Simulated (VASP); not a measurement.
# Ta2O5 in VASP: single point with PBEsol

Aim: the single point of Ta2O5 with PBEsol.

All numbers are computed with VASP 6.6.1; they aren't measurements. Logs are shortened: lines on timing, memory, paths and dates and some standing lists are left out, and cuts for length are marked.

## Step 1: The cell of the first run

The typed cell holds 7 atoms: a = 3.838 Å, b = 3.870 Å, c = 6.768 Å, α = 89.75°, β = 73.65°, γ = 90.00°.

## Step 2: Single point, PBEsol

Input file INCAR:

```
PREC     = Accurate       # precision mode
ENCUT    = 700            # plane-wave cutoff, eV
EDIFF    = 1E-6           # SCF threshold, eV
ISMEAR   = 0              # smearing method
SIGMA    = 0.03           # smearing width, eV
LREAL    = False          # projectors in reciprocal space
LASPH    = True           # aspherical terms in the spheres
NELM     = 120            # most SCF steps
ALGO     = Normal         # electronic algorithm
ISIF     = 2              # what is computed and relaxed
LWAVE    = False          # write WAVECAR
LCHARG   = True           # write CHGCAR
GGA      = PS             # functional
LELF     = True           # ELF
LVHAR    = True         
NBANDS   = 37             # bands
GGA_COMPAT= False
```

Input file KPOINTS:

```
regular mesh
0
Gamma
  8 8 4
```

Input file POSCAR:

```
Ta2O5
1.0
    3.7990185933     -0.0006873560      0.5472999555
   -0.0007227731      3.8699518710      0.0087701838
    0.9594166016      0.0146207712      6.7000573487
Ta O
2 5
Direct
    0.3609781259      0.0210770586      0.4219251093
    0.0676075351     -0.0210795925      0.0066451259
    0.3651924553      0.5062913898      0.4155956747
    0.2143142272      0.0000003027      0.7142854164
    0.0633389858      0.4937093361      0.0129781970
    0.5285475770     -0.0012079617      0.0846528730
   -0.0999789063      0.0012094668      0.3439176039
```

Potentials or basis: VASP PAW PBE potentials, release 64 (Ta_sv_GW, O).

Started as:

```bash
cat potpaw_PBE.64/Ta_sv_GW/POTCAR potpaw_PBE.64/O/POTCAR > POTCAR
mpirun -np 1 vasp_std > vasp.out
```

OUTCAR:

```text
PREC = Accurate
   ENCUT = 700
   EDIFF = 1E-6
   ISMEAR = 0
   LREAL = False
   LASPH = True
   NELM = 120
   ISIF = 2
   GGA = PS

 ion  position               nearest neighbor table
   1  0.361  0.021  0.422-   3 1.88   4 1.90   7 1.99   7 1.99   3 1.99   6 2.19
   2  0.068  0.979  0.007-   5 1.88   4 1.90   6 1.99   6 1.99   5 1.99   7 2.19
   3  0.365  0.506  0.416-   1 1.88   1 1.99
   4  0.214  0.000  0.714-   2 1.90   1 1.90
   5  0.063  0.494  0.013-   2 1.88   2 1.99
   6  0.529  0.999  0.085-   2 1.99   2 1.99   1 2.19
   7  0.900  0.001  0.344-   1 1.99   1 1.99   2 2.19

  LATTYP: Found a triclinic cell.
 ALAT       =     6.7764295429
 B/A-ratio  =     0.5664102539
 C/A-ratio  =     0.5710915832
 COS(alpha) =     0.0000407936
 COS(beta)  =     0.0043949288
 COS(gamma) =     0.2852915694

  Lattice vectors:

 A1 = (   2.8396019917,  -0.0153081272,  -6.1527573932)
 A2 = (   3.7990185933,  -0.0006873560,   0.5472999555)
 A3 = (   0.0007227731,  -3.8699518710,  -0.0087701838)

Analysis of symmetry for initial positions (statically):
=====================================================================
 Subroutine PRICEL returns:
 Original cell was already a primitive cell.

 Routine SETGRP: Setting up the symmetry group for a
 triclinic supercell.

 Subroutine GETGRP returns: Found  1 space group operations
 (whereof  1 operations were pure point group operations)
 out of a pool of  2 trial point group operations.

The static configuration has the point symmetry C_1 .

Analysis of symmetry for dynamics (positions and initial velocities):
=====================================================================
 Subroutine PRICEL returns:
 Original cell was already a primitive cell.

 Routine SETGRP: Setting up the symmetry group for a
 triclinic supercell.

 Subroutine GETGRP returns: Found  1 space group operations
 (whereof  1 operations were pure point group operations)
 out of a pool of  2 trial point group operations.

The dynamic configuration has the point symmetry C_1 .

 Subroutine INISYM returns: Found  1 space group operations
 (whereof  1 operations are pure point group operations),
 and found     1 'primitive' translations

[... 98 lines left out ...]
   ISPIN  =      1    spin polarized calculation?
   LNONCOLLINEAR =      F non collinear calculations
   LSORBIT =      F    spin-orbit coupling
   LASPH  =      T    aspherical Exc in radial PAW
   ENCUT  =  700.0 eV  51.45 Ry    7.17 a.u.   8.28  8.35 14.60*2*pi/ulx,y,z
   NELM   =    120;   NELMIN=  2; NELMDL= -5     # of ELM steps
   EDIFF  = 0.1E-05   stopping-criterion for ELM
   LREAL  =      F    real-space projection
   EDIFFG = 0.1E-04   stopping-criterion for IOM
   NSW    =      0    number of steps for IOM
   IBRION =     -1    ionic relax: 0-MD 1-quasi-New 2-CG
   NFREE  =      0    steps in history (QN), initial steepest desc. (CG)
   ISIF   =      2    stress and relaxation
   ISYM   =      2    0-nonsym 1-usesym 2-fastsym
   POTIM  = 0.5000    time-step for ionic-motion
   TEBEG  =    0.0;   TEEND  =   0.0 temperature during run
   PSTRESS=    0.0 pullay stress
   NELECT =      56.0000    total number of electrons
   NUPDOWN=      -1.0000    fix difference up-down
   EMIN   =  10.00;   EMAX   =-10.00  energy-range for DOS
   EFERMI =   0.00;   METHOD = LEGACY
   ISMEAR =     0;   SIGMA  =   0.03  broadening in eV -4-tet -1-fermi 0-gaus
   EFERMI_NEDOS =   21; number of points for ismear=-14 and -15
   IALGO  =     38    algorithm
   IMIX   =      4    mixing-type and parameters
     AMIX     =   0.40;   BMIX     =  1.00
     AMIX_MAG =   1.60;   BMIX_MAG =  1.00
  volume/ion in A,a.u.               =      13.78        93.00
  Fermi-wavevector in a.u.,A,eV,Ry     =   1.365644  2.580692 25.374627  1.864982
  Thomas-Fermi vector in A             =   2.491854
   LORBIT       =      0    0 simple, 1 ext, 2 COOP (PROOUT), +10 PAW based schemes
   GGA     = PS    functional components
   LHFCALC =     F    Hartree Fock is set to
   AEXX    =    0.0000 exact exchange contribution
   IVDW    =     0    specifies the selected vdW correction
   LEPSILON=     F    determine dielectric tensor
   LRPA    =     F    only Hartree local field effects (RPA)
 non-spin polarized calculation
 Gauss-broadening in eV      SIGMA  =   0.03
  energy-cutoff  :      700.00
  volume of cell :       96.47
 maximum number of plane-waves:      4087
 NGX is ok and might be reduce to    36
   NGX = 17   NGY = 17   NGZ = 29

 number of electron      56.0000001 magnetization

 Free energy of the ion-electron system (eV)
  ---------------------------------------------------
  ext. energy  EPLUGINS =         0.00000000
  ---------------------------------------------------
  free energy    TOTEN  =       -76.34024819 eV

  energy without entropy =      -76.34024819  energy(sigma->0) =      -76.34024819

 E-fermi :   2.8768     XC(G=0): -10.3058

 val. band max:        2.7522792208   @ k =   0.5000   0.5000   0.5000
 cond. band min:       4.9851709737   @ k =   0.0000   0.0000   0.5000
 fundamental gap:      2.2328917529
 Fermi energy:         2.8768126746

 k-point     1 :       0.0000    0.0000    0.0000
  band No.  band energies     occupation
      1     -64.9724      2.00000
      2     -64.9633      2.00000
      3     -31.7209      2.00000
      4     -31.5357      2.00000
      5     -31.4711      2.00000
      6     -31.4615      2.00000
[... 949 lines left out ...]
     36      10.4544      0.00000
     37      11.4618      0.00000

 [... further k-points ...]
[... 5 lines left out ...]
  --------------------------------------------------------------------------------------
  -------------------------------------------------------------------------------------
  Total       -0.0132627      0.1525522      0.0815003      0.0010587     -0.0074238      0.0017232
  in kB       -0.2202637      2.5335458      1.3535346      0.0175834     -0.1232920      0.0286183
  external PRESSURE =       1.2222722 kB  Pullay stress =       0.0000000 kB

 VOLUME and BASIS-vectors are now :
 -----------------------------------------------------------------------------
  energy-cutoff  :      700.00
  volume of cell :       96.47
      direct lattice vectors                 reciprocal lattice vectors
     3.799018593 -0.000687356  0.547299955     0.268770469  0.000137417 -0.038486963
    -0.000722773  3.869951871  0.008770184     0.000130683  0.258402491 -0.000582596
     0.959416602  0.014620771  6.700057349    -0.021954918 -0.000349467  0.152397057

 POSITION                                       TOTAL-FORCE (eV/Angst)
 -----------------------------------------------------------------------------------
      1.77615      0.08749      3.02467         0.005076     -0.057406     -0.034901
      0.26251      3.78843      0.09011        -0.005176      0.057485      0.034845
      1.78574      1.96515      2.98882        -0.000878      0.060991     -0.000033
      1.49948      0.01030      4.90305        -0.000152     -0.000011      0.000229
      0.25272      1.91078      0.12595         0.000984     -0.061033      0.000198
      2.08846      3.86615      0.86521         0.000632      0.000277      0.003089
      3.74916      0.00909      2.79686        -0.000487     -0.000303     -0.003427
 -----------------------------------------------------------------------------------
    total drift:                               -0.000187     -0.000023      0.000052

  FREE ENERGIE OF THE ION-ELECTRON SYSTEM (eV)
  ---------------------------------------------------
  free  energy   TOTEN  =       -76.3402481914 eV

  energy  without entropy=      -76.3402481914  energy(sigma->0) =      -76.34024819
```

Wall time 7.2 min (1 thread of AMD EPYC 9R45 (Zen 5), shared host); peak memory 0.65 GiB.

What came out:

```
Free energy            : -76.3402 eV
Pressure               : 0.1 GPa
Largest force          : 0.067 eV/Å
Band gap on the k mesh : 2.23 eV (least direct gap 2.92 eV)
```

Forces on the atoms (eV/Å):
```
Ta   0.005 -0.057 -0.035
Ta  -0.005  0.057  0.035
O   -0.001  0.061  0.000
O    0.000  0.000  0.000
O    0.001 -0.061  0.000
O    0.001  0.000  0.003
O    0.000  0.000 -0.003
```

Caveat: the PAW data sets were made with another functional, which shifts forces and pressure a little; spin-orbit coupling is left out, which moves the levels of the heavy elements.
